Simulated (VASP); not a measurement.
# Sound and unsound inputs on MgS (Niningerite), part 3 of 3

Aim: change the input of a sound run on MgS (Niningerite) piece by piece and see what each change does. All runs use PBE. The start is a cell from a database of measured crystal structures.

VASP 6.6.1, plane waves and PAW; the level of theory is named at each step.

So far. Step 6 (Relaxing cell and atoms (PBE), changed input): It ends with forces that vanish by symmetry and a pressure of 0.91 GPa. Step 8 (Total energy, forces and stress (PBE), changed input): Energy and pressure equal those of the reference run, within 0.01 meV an atom and 0.01 GPa.

## 9. Full relaxation (PBE)

Level of this step: PBE; plane waves and PAW (Mg, S) (VASP).

The start need not lie at this functional's minimum. ISIF = 3 frees volume, shape and positions, and EDIFFG sets the threshold on forces and stress at which the search stops.

The input, INCAR:

```
SYSTEM = MgS
PREC = Accurate
ENCUT = 400
EDIFF = 1E-06
NELM = 100
ISMEAR = -1
SIGMA = 0.05
LREAL = .FALSE.
ALGO = Normal
GGA = PE
NBANDS = 10
LORBIT = 11
LWAVE = .FALSE.
LCHARG = .FALSE.
KPAR = 2
IBRION = 2
NSW = 60
ISIF = 3
EDIFFG = -0.01
```

The input, POSCAR:

```
MgS
1.0
    0.0000000000      2.6016500000      2.6016500000
    2.6016500000      0.0000000000      2.6016500000
    2.6016500000      2.6016500000      0.0000000000
Mg S
1 1
Direct
    0.0000000000      0.0000000000      0.0000000000
    0.5000000000      0.5000000000      0.5000000000
```

The input, KPOINTS:

```
Automatic mesh
0
Gamma
6 6 6
0 0 0
```

The projector-augmented-wave data sets are Mg and S (PBE family, release 64).

On the command line:

```console
mpirun -np 2 vasp_std
```

What it wrote:

```text
[... set-up lines as in an earlier step ...]
 entering main loop
       N       E                     dE             d eps       ncg     rms          rms(c)
[... 12 cycles as in an earlier step ...]
   1 F= -.84988626E+01 E0= -.84988626E+01  d E =-.849886E+01
 curvature:   0.00 expect dE= 0.000E+00 dE for cont linesearch  0.000E+00
 trial: gam= 0.00000 g(F)=  0.264E-63 g(S)=  0.285E-02 ort = 0.000E+00 (trialstep = 0.100E+01)
 search vector abs. value=  0.285E-02
 bond charge predicted
       N       E                     dE             d eps       ncg     rms          rms(c)
DAV:   1    -0.850570761858E+01   -0.68449E-02   -0.11102E-01   322   0.179E+00    0.596E-01
DAV:   2    -0.850056196436E+01    0.51457E-02   -0.13274E-02   348   0.525E-01    0.205E-01
DAV:   3    -0.850001038052E+01    0.55158E-03   -0.31840E-03   342   0.271E-01    0.142E-01
DAV:   5    -0.849997802774E+01    0.24227E-04   -0.13858E-05   334   0.255E-02    0.167E-02
DAV:   6    -0.849997837957E+01   -0.35183E-06   -0.22942E-07   182   0.372E-03
   2 F= -.84999784E+01 E0= -.84999784E+01  d E =-.111577E-02
 trial-energy change:   -0.001116  1 .order   -0.001124   -0.002853    0.000605
 step:   0.8230(harm=  0.8249)  dis= 0.00000  next Energy=    -8.500032 (dE=-0.117E-02)
 bond charge predicted
       N       E                     dE             d eps       ncg     rms          rms(c)
DAV:   1    -0.850020990020E+01   -0.23187E-03   -0.34812E-03   324   0.318E-01    0.107E-01
DAV:   2    -0.850004698683E+01    0.16291E-03   -0.41553E-04   346   0.927E-02    0.362E-02
DAV:   3    -0.850002972878E+01    0.17258E-04   -0.10059E-04   342   0.482E-02    0.266E-02
DAV:   4    -0.850002977187E+01   -0.43089E-07   -0.73225E-07   252   0.633E-03
   3 F= -.85000298E+01 E0= -.85000298E+01  d E =-.116716E-02
 curvature:  -0.41 expect dE=-0.457E-07 dE for cont linesearch -0.457E-07
 trial: gam=-0.00619 g(F)=  0.166E-61 g(S)=  0.111E-06 ort = 0.178E-04 (trialstep = 0.965E+00)
 search vector abs. value=  0.104E-09
 reached required accuracy - stopping structural energy minimisation
```

It took 2.6 s on 2 MPI ranks of Intel Xeon 6975P-C (Granite Rapids), shared host; peak memory 0.24 GiB.

OUTCAR, selected parts (step 9):

```text
   NELECT =       8.0000    total number of electrons

 E-fermi :   4.6898

 k-point     1 :       0.0000    0.0000    0.0000
  band No.  band energies     occupation
      1      -8.9773      2.00000
      2       3.6233      2.00000
      3       3.6233      2.00000
      4       3.6233      2.00000
      5       7.2402      0.00000
      6      11.5836      0.00000
      7      11.5836      0.00000
      8      11.5836      0.00000
      9      13.9588      0.00000
    ...

  Total        0.0012374      0.0012374      0.0012374     -0.0000000     -0.0000000      0.0000000
  in kB        0.0556314      0.0556314      0.0556314     -0.0000000     -0.0000000      0.0000000
  external PRESSURE =       0.0556314 kB  Pullay stress =       0.0000000 kB

 POSITION                                       TOTAL-FORCE (eV/Angst)
 -----------------------------------------------------------------------------------
      0.00000      0.00000     -0.00000        -0.000000      0.000000     -0.000000
      2.61190      2.61190      2.61190         0.000000     -0.000000      0.000000
 -----------------------------------------------------------------------------------
    total drift:                               -0.000000     -0.000000      0.000000

  FREE ENERGIE OF THE ION-ELECTRON SYSTEM (eV)
  ---------------------------------------------------
  free  energy   TOTEN  =        -8.5000297719 eV

  energy  without entropy=       -8.5000297718  energy(sigma->0) =       -8.50002977

[... 8 parts as in an earlier step ...]

[... 10 further parts left out ...]
```

CONTCAR:

```
MgS
   1.00000000000000
    -0.0000000000000000    2.6119037876360567    2.6119037876360567
     2.6119037876360562    0.0000000000000000    2.6119037876360567
     2.6119037876360562    2.6119037876360567   -0.0000000000000000
  Mg              S
     1     1
Direct
     0.0000000000000000    0.0000000000000000    0.0000000000000000
     0.5000000000000000    0.5000000000000000    0.5000000000000000
```

The steps of the relaxation:

```
step  energy less that of the first step (eV)  largest force (eV/Å)  pressure (GPa)  volume (Å³)
   1                                   0.0000                0.0000            0.90        35.22
   2                                  -0.0011                0.0000           -0.19        35.73
   3                                  -0.0012                0.0000            0.01        35.64
```

```
conventional cell, symmetrised  before  after  change
                         a (Å)   5.203  5.224  +0.4 %
                         b (Å)   5.203  5.224  +0.4 %
                         c (Å)   5.203  5.224  +0.4 %
              volume (Å³/atom)   17.61  17.82  +1.2 %
```

Final coordinates:

```cif
data_structure
_symmetry_space_group_name_H-M 'P 1'
_symmetry_Int_Tables_number 1
_cell_length_a 3.6938
_cell_length_b 3.6938
_cell_length_c 3.6938
_cell_angle_alpha 60.000
_cell_angle_beta 60.000
_cell_angle_gamma 60.000
_cell_volume 35.64
loop_
_atom_site_label
_atom_site_type_symbol
_atom_site_fract_x
_atom_site_fract_y
_atom_site_fract_z
_atom_site_occupancy
Mg1 Mg 0.00000 0.00000 0.00000 1
S2 S 0.50000 0.50000 0.50000 1
```

This step gave:

```yaml
free_energy_toten: -8.500 eV
fermi_energy: 4.690 eV
pressure: 0.005563 GPa
scf_cycles_over_all_ionic_steps: 22
gap_on_the_k_mesh: 2.748 eV
least_direct_gap_on_the_k_mesh: 3.617 eV
```

It ends with forces that vanish by symmetry and a pressure of 0.01 GPa.

## 10. Side by side

| changed | job | ended | energy (meV/atom) | pressure (GPa) | volume (%) |
| --- | --- | --- | --- | --- | --- |
| ALGO = Fast, MAXMIX = 5, ENCUT = 600 | single point | converged | -0.36 | +0.01 | - |
| LDAU = True, LDAUTYPE = 2, LDAUL = 2 2 2 2 2, LDAUU = 4 | single point | refused | - | - | - |
| PREC = High, ENCUT = 350 | single point | converged | +0.05 | +0.01 | - |
| ISMEAR = 2, SIGMA = 0.005, ENCUT = 700, PSTRESS = 10 | relaxation | converged | - | - | -1.2 |
| k = 1×1×1 | relaxation | converged | - | - | +165.6 |
| EDIFF = 1e-08, ALGO = Fast | single point | converged | +0.00 | +0.00 | - |

## 11. Summary of results

| Property | Result |
| --- | --- |
| ALGO = Fast, MAXMIX = 5, ENCUT = 600 (single point) | converged, -0.36 meV/atom |
| LDAU = True, LDAUTYPE = 2, LDAUL = 2 2 2 2 2, LDAUU = 4 (single point) | refused |
| PREC = High, ENCUT = 350 (single point) | converged, +0.05 meV/atom |
| ISMEAR = 2, SIGMA = 0.005, ENCUT = 700, PSTRESS = 10 (relaxation) | converged, volume -1.2 % |
| k = 1×1×1 (relaxation) | converged, volume +165.6 % |
| EDIFF = 1e-08, ALGO = Fast (single point) | converged, +0.00 meV/atom |

In words: Changes that show themselves, by a stop, a warning or no convergence: LDAU = True, LDAUTYPE = 2, LDAUL = 2 2 2 2 2, LDAUU = 4 (where several settings stand together, the step names the one at fault, if it is known). Changes that converge quietly and move the result by over 10 meV an atom or 1 % in volume: k = 1×1×1. Changes that hold a target pressure, which moves the volume as a physical condition: ISMEAR = 2, SIGMA = 0.005, ENCUT = 700, PSTRESS = 10. Changes with no effect beyond 1 meV an atom and 0.1 GPa here: ALGO = Fast, MAXMIX = 5, ENCUT = 600; PREC = High, ENCUT = 350; EDIFF = 1e-08, ALGO = Fast. Differences of single points are from the reference run, and of volumes from the sound relaxation.

[Lines on the potential files, build, host, timing and source positions are cut from VASP's logs without a mark.]

[Logs are printed without paths, hosts, clocks, repeated set-up lines and the standing remarks that a program may print on its own settings, such as how far it seeks lower states.]

[Hosts, paths, dates, database ids (printed as entryN), source tags and the programs' standing remarks are cut or masked in the printed files.]

[A measured line is paired with the nearest computed mode of its activity, which favours agreement.]

[In band tables of VASP the shares of atoms and orbitals are scaled to a sum of 1 inside the atoms' spheres.]
